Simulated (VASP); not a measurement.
# FeNi (Cmmm) in VASP: single point with PBEsol

Aim: the single point of FeNi with PBEsol.

All numbers are computed with VASP 6.6.1; they aren't measurements. Logs are shortened: lines on timing, memory, paths and dates and some standing lists are left out, and cuts for length are marked.

## (1) The cell of the first run

The structure is orthorhombic, space group Cmmm (No. 65). The conventional cell has a = 2.552 Å, b = 3.518 Å, c = 3.507 Å, α = 90.00°, β = 90.00°, γ = 90.00°. Fe (site symmetry mmm) has 8 Ni at 2.17 to 2.48 Å and 6 Fe at 2.17 to 2.55 Å within 2.9 Å. Ni (site symmetry mmm) has 8 Fe at 2.17 to 2.48 Å and 6 Ni at 2.17 to 2.55 Å within 2.9 Å.

## (2) Single point, PBEsol, collinear spin, ferromagnetic start

INCAR

```
PREC = Accurate
ENCUT = 520
EDIFF = 1E-6
ISMEAR = -1
SIGMA = 0.05
LREAL = False
LASPH = True
NELM = 150
ALGO = Normal
ISIF = 2
LWAVE = False
LCHARG = True
ISPIN = 2
MAGMOM = 2.8 1
LORBIT = 11
LMAXMIX = 4
GGA = PS
LELF = True
LVHAR = True
NBANDS = 20
```

KPOINTS

```
regular mesh
0
Gamma
  11 11 6
```

POSCAR

```
FeNi
1.0
    1.2759322600     -1.7592148500      0.0000000000
    1.2759322600      1.7592148500      0.0000000000
    0.0000000000      0.0000000000      3.5065886200
Fe Ni
1 1
Direct
    0.0000000000      0.0000000000      0.0000000000
    0.5000000000      0.5000000000      0.5000000000
```

Potentials or basis: VASP PAW PBE potentials, release 64 (Fe, Ni).

Started as:

```bash
$ cat potpaw_PBE.64/Fe/POTCAR potpaw_PBE.64/Ni/POTCAR > POTCAR
$ mpirun -np 1 vasp_std > vasp.out
```

OUTCAR:

```text
PREC = Accurate
   ENCUT = 520
   EDIFF = 1E-6
   ISMEAR = -1
   LREAL = False
   LASPH = True
   NELM = 150
   ISIF = 2
   ISPIN = 2
   LORBIT = 11
   GGA = PS

 ion  position               nearest neighbor table
   1  0.000  0.000  0.000-   2 2.17   2 2.17   2 2.17   2 2.17   2 2.48   2 2.48   2 2.48   2 2.48

   2  0.500  0.500  0.500-   1 2.17   1 2.17   1 2.17   1 2.17   1 2.48   1 2.48   1 2.48   1 2.48

  LATTYP: Found a base centered orthorhombic cell.
 ALAT       =     2.5518645200
 B/A-ratio  =     1.3787682192
 C/A-ratio  =     1.3741280513

  Lattice vectors:

 A1 = (   1.2759322600,  -1.7592148500,   0.0000000000)
 A2 = (   1.2759322600,   1.7592148500,   0.0000000000)
 A3 = (   0.0000000000,   0.0000000000,   3.5065886200)

Analysis of symmetry for initial positions (statically):
=====================================================================
 Subroutine PRICEL returns:
 Original cell was already a primitive cell.

 Routine SETGRP: Setting up the symmetry group for a
 base centered orthorhombic supercell.

 Subroutine GETGRP returns: Found  8 space group operations
 (whereof  8 operations were pure point group operations)
 out of a pool of  8 trial point group operations.

The static configuration has the point symmetry D_2h.

Analysis of symmetry for dynamics (positions and initial velocities):
=====================================================================
 Subroutine PRICEL returns:
 Original cell was already a primitive cell.

 Routine SETGRP: Setting up the symmetry group for a
 base centered orthorhombic supercell.

 Subroutine GETGRP returns: Found  8 space group operations
 (whereof  8 operations were pure point group operations)
 out of a pool of  8 trial point group operations.

The dynamic configuration has the point symmetry D_2h.

Analysis of structural, dynamic, and magnetic symmetry:
=====================================================================
 Subroutine PRICEL returns:
 Original cell was already a primitive cell.

 Routine SETGRP: Setting up the symmetry group for a
 base centered orthorhombic supercell.

 Subroutine GETGRP returns: Found  8 space group operations
 (whereof  8 operations were pure point group operations)
 out of a pool of  8 trial point group operations.

[... 110 lines left out ...]
   PSTRESS=    0.0 pullay stress
   NELECT =      18.0000    total number of electrons
   NUPDOWN=      -1.0000    fix difference up-down
   EMIN   =  10.00;   EMAX   =-10.00  energy-range for DOS
   EFERMI =   0.00;   METHOD = LEGACY
   ISMEAR =    -1;   SIGMA  =   0.05  broadening in eV -4-tet -1-fermi 0-gaus
   EFERMI_NEDOS =   21; number of points for ismear=-14 and -15
   IALGO  =     38    algorithm
   IMIX   =      4    mixing-type and parameters
     AMIX     =   0.40;   BMIX     =  1.00
     AMIX_MAG =   1.60;   BMIX_MAG =  1.00
  volume/ion in A,a.u.               =       7.87        53.12
  Fermi-wavevector in a.u.,A,eV,Ry     =   1.711901  3.235023 39.873287  2.930604
  Thomas-Fermi vector in A             =   2.789929
   LORBIT       =     11    0 simple, 1 ext, 2 COOP (PROOUT), +10 PAW based schemes
   GGA     = PS    functional components
   LHFCALC =     F    Hartree Fock is set to
   AEXX    =    0.0000 exact exchange contribution
   IVDW    =     0    specifies the selected vdW correction
   LEPSILON=     F    determine dielectric tensor
   LRPA    =     F    only Hartree local field effects (RPA)
 spin polarized calculation
  energy-cutoff  :      520.00
  volume of cell :       15.74
 maximum number of plane-waves:       444
   NGX =  9   NGY =  9   NGZ = 13

 number of electron      18.0000000 magnetization       1.7458837

 Free energy of the ion-electron system (eV)
  ---------------------------------------------------
  ext. energy  EPLUGINS =         0.00000000
  ---------------------------------------------------
  free energy    TOTEN  =       -13.10324377 eV

  energy without entropy =      -13.08517531  energy(sigma->0) =      -13.09420954

 E-fermi :  12.4973     XC(G=0): -15.4884

 val. band max:       12.4938744650   @ k =  -0.1818   0.1818   0.5000
 cond. band min:      12.4978683361   @ k =  -0.3636   0.1818   0.0000
 fundamental gap:      0.0039938711
 Fermi energy:        12.4972876777

 spin component 1

 k-point     1 :       0.0000    0.0000    0.0000
  band No.  band energies     occupation
      1       1.2751      1.00000
      2       5.2700      1.00000
      3       7.2802      1.00000
      4       9.0124      1.00000
      5       9.1767      1.00000
      6       9.3019      1.00000
[... 541 lines left out ...]
     19      44.7394      0.00000
     20      45.9974      0.00000

 [... further k-points ...]

 spin component 2

 k-point     1 :       0.0000    0.0000    0.0000
  band No.  band energies     occupation
      1       1.3945      1.00000
      2       5.7558      1.00000
      3       7.8370      1.00000
      4       9.6172      1.00000
      5       9.9571      1.00000
      6       9.9838      1.00000
[... 541 lines left out ...]
     19      44.9510      0.00000
     20      46.3659      0.00000

 [... further k-points ...]
[... 5 lines left out ...]
  --------------------------------------------------------------------------------------
  -------------------------------------------------------------------------------------
  Total       14.2595569     12.3184093     13.6263584      0.0000000      0.0000000      0.0000000
  in kB     1451.2936617   1253.7296491   1386.8486760      0.0000000      0.0000000      0.0000000
  external PRESSURE =    1363.9573289 kB  Pullay stress =       0.0000000 kB

 VOLUME and BASIS-vectors are now :
 -----------------------------------------------------------------------------
  energy-cutoff  :      520.00
  volume of cell :       15.74
      direct lattice vectors                 reciprocal lattice vectors
     1.275932260 -1.759214850  0.000000000     0.391870333 -0.284217701  0.000000000
     1.275932260  1.759214850  0.000000000     0.391870333  0.284217701  0.000000000
     0.000000000  0.000000000  3.506588620     0.000000000  0.000000000  0.285177450

 POSITION                                       TOTAL-FORCE (eV/Angst)
 -----------------------------------------------------------------------------------
      0.00000      0.00000      0.00000         0.000000     -0.000000      0.000000
      1.27593      0.00000      1.75329         0.000000      0.000000      0.000000
 -----------------------------------------------------------------------------------
    total drift:                                0.000000      0.000000      0.000000

  FREE ENERGIE OF THE ION-ELECTRON SYSTEM (eV)
  ---------------------------------------------------
  free  energy   TOTEN  =       -13.1032437720 eV

  energy  without entropy=      -13.0851753082  energy(sigma->0) =      -13.09420954

 total charge

# of ion       s       p       d       tot
------------------------------------------
    1        0.662   0.888   6.680   8.229
    2        0.694   0.948   8.595  10.236
--------------------------------------------------
tot          1.356   1.836  15.274  18.466

 magnetization (x)

# of ion       s       p       d       tot
------------------------------------------
    1       -0.003  -0.023   1.427   1.401
    2       -0.013  -0.043   0.344   0.288
--------------------------------------------------
tot         -0.016  -0.066   1.771   1.689
```

It took 46 s on 1 thread of Intel Xeon Platinum 8488C (Sapphire Rapids), shared host; peak memory 0.19 GiB.

Results:

- Free energy: -13.1032 eV
- Pressure: 136.4 GPa
- Net moment: 1.75 μB per cell
- Site moments: Fe +1.40; Ni +0.29 μB

Stress tensor (GPa, compression positive):
```
145.13   0.00   0.00
  0.00 125.37   0.00
  0.00   0.00 138.68
```

Caveat: the PAW data sets were made with another functional, which shifts forces and pressure a little.
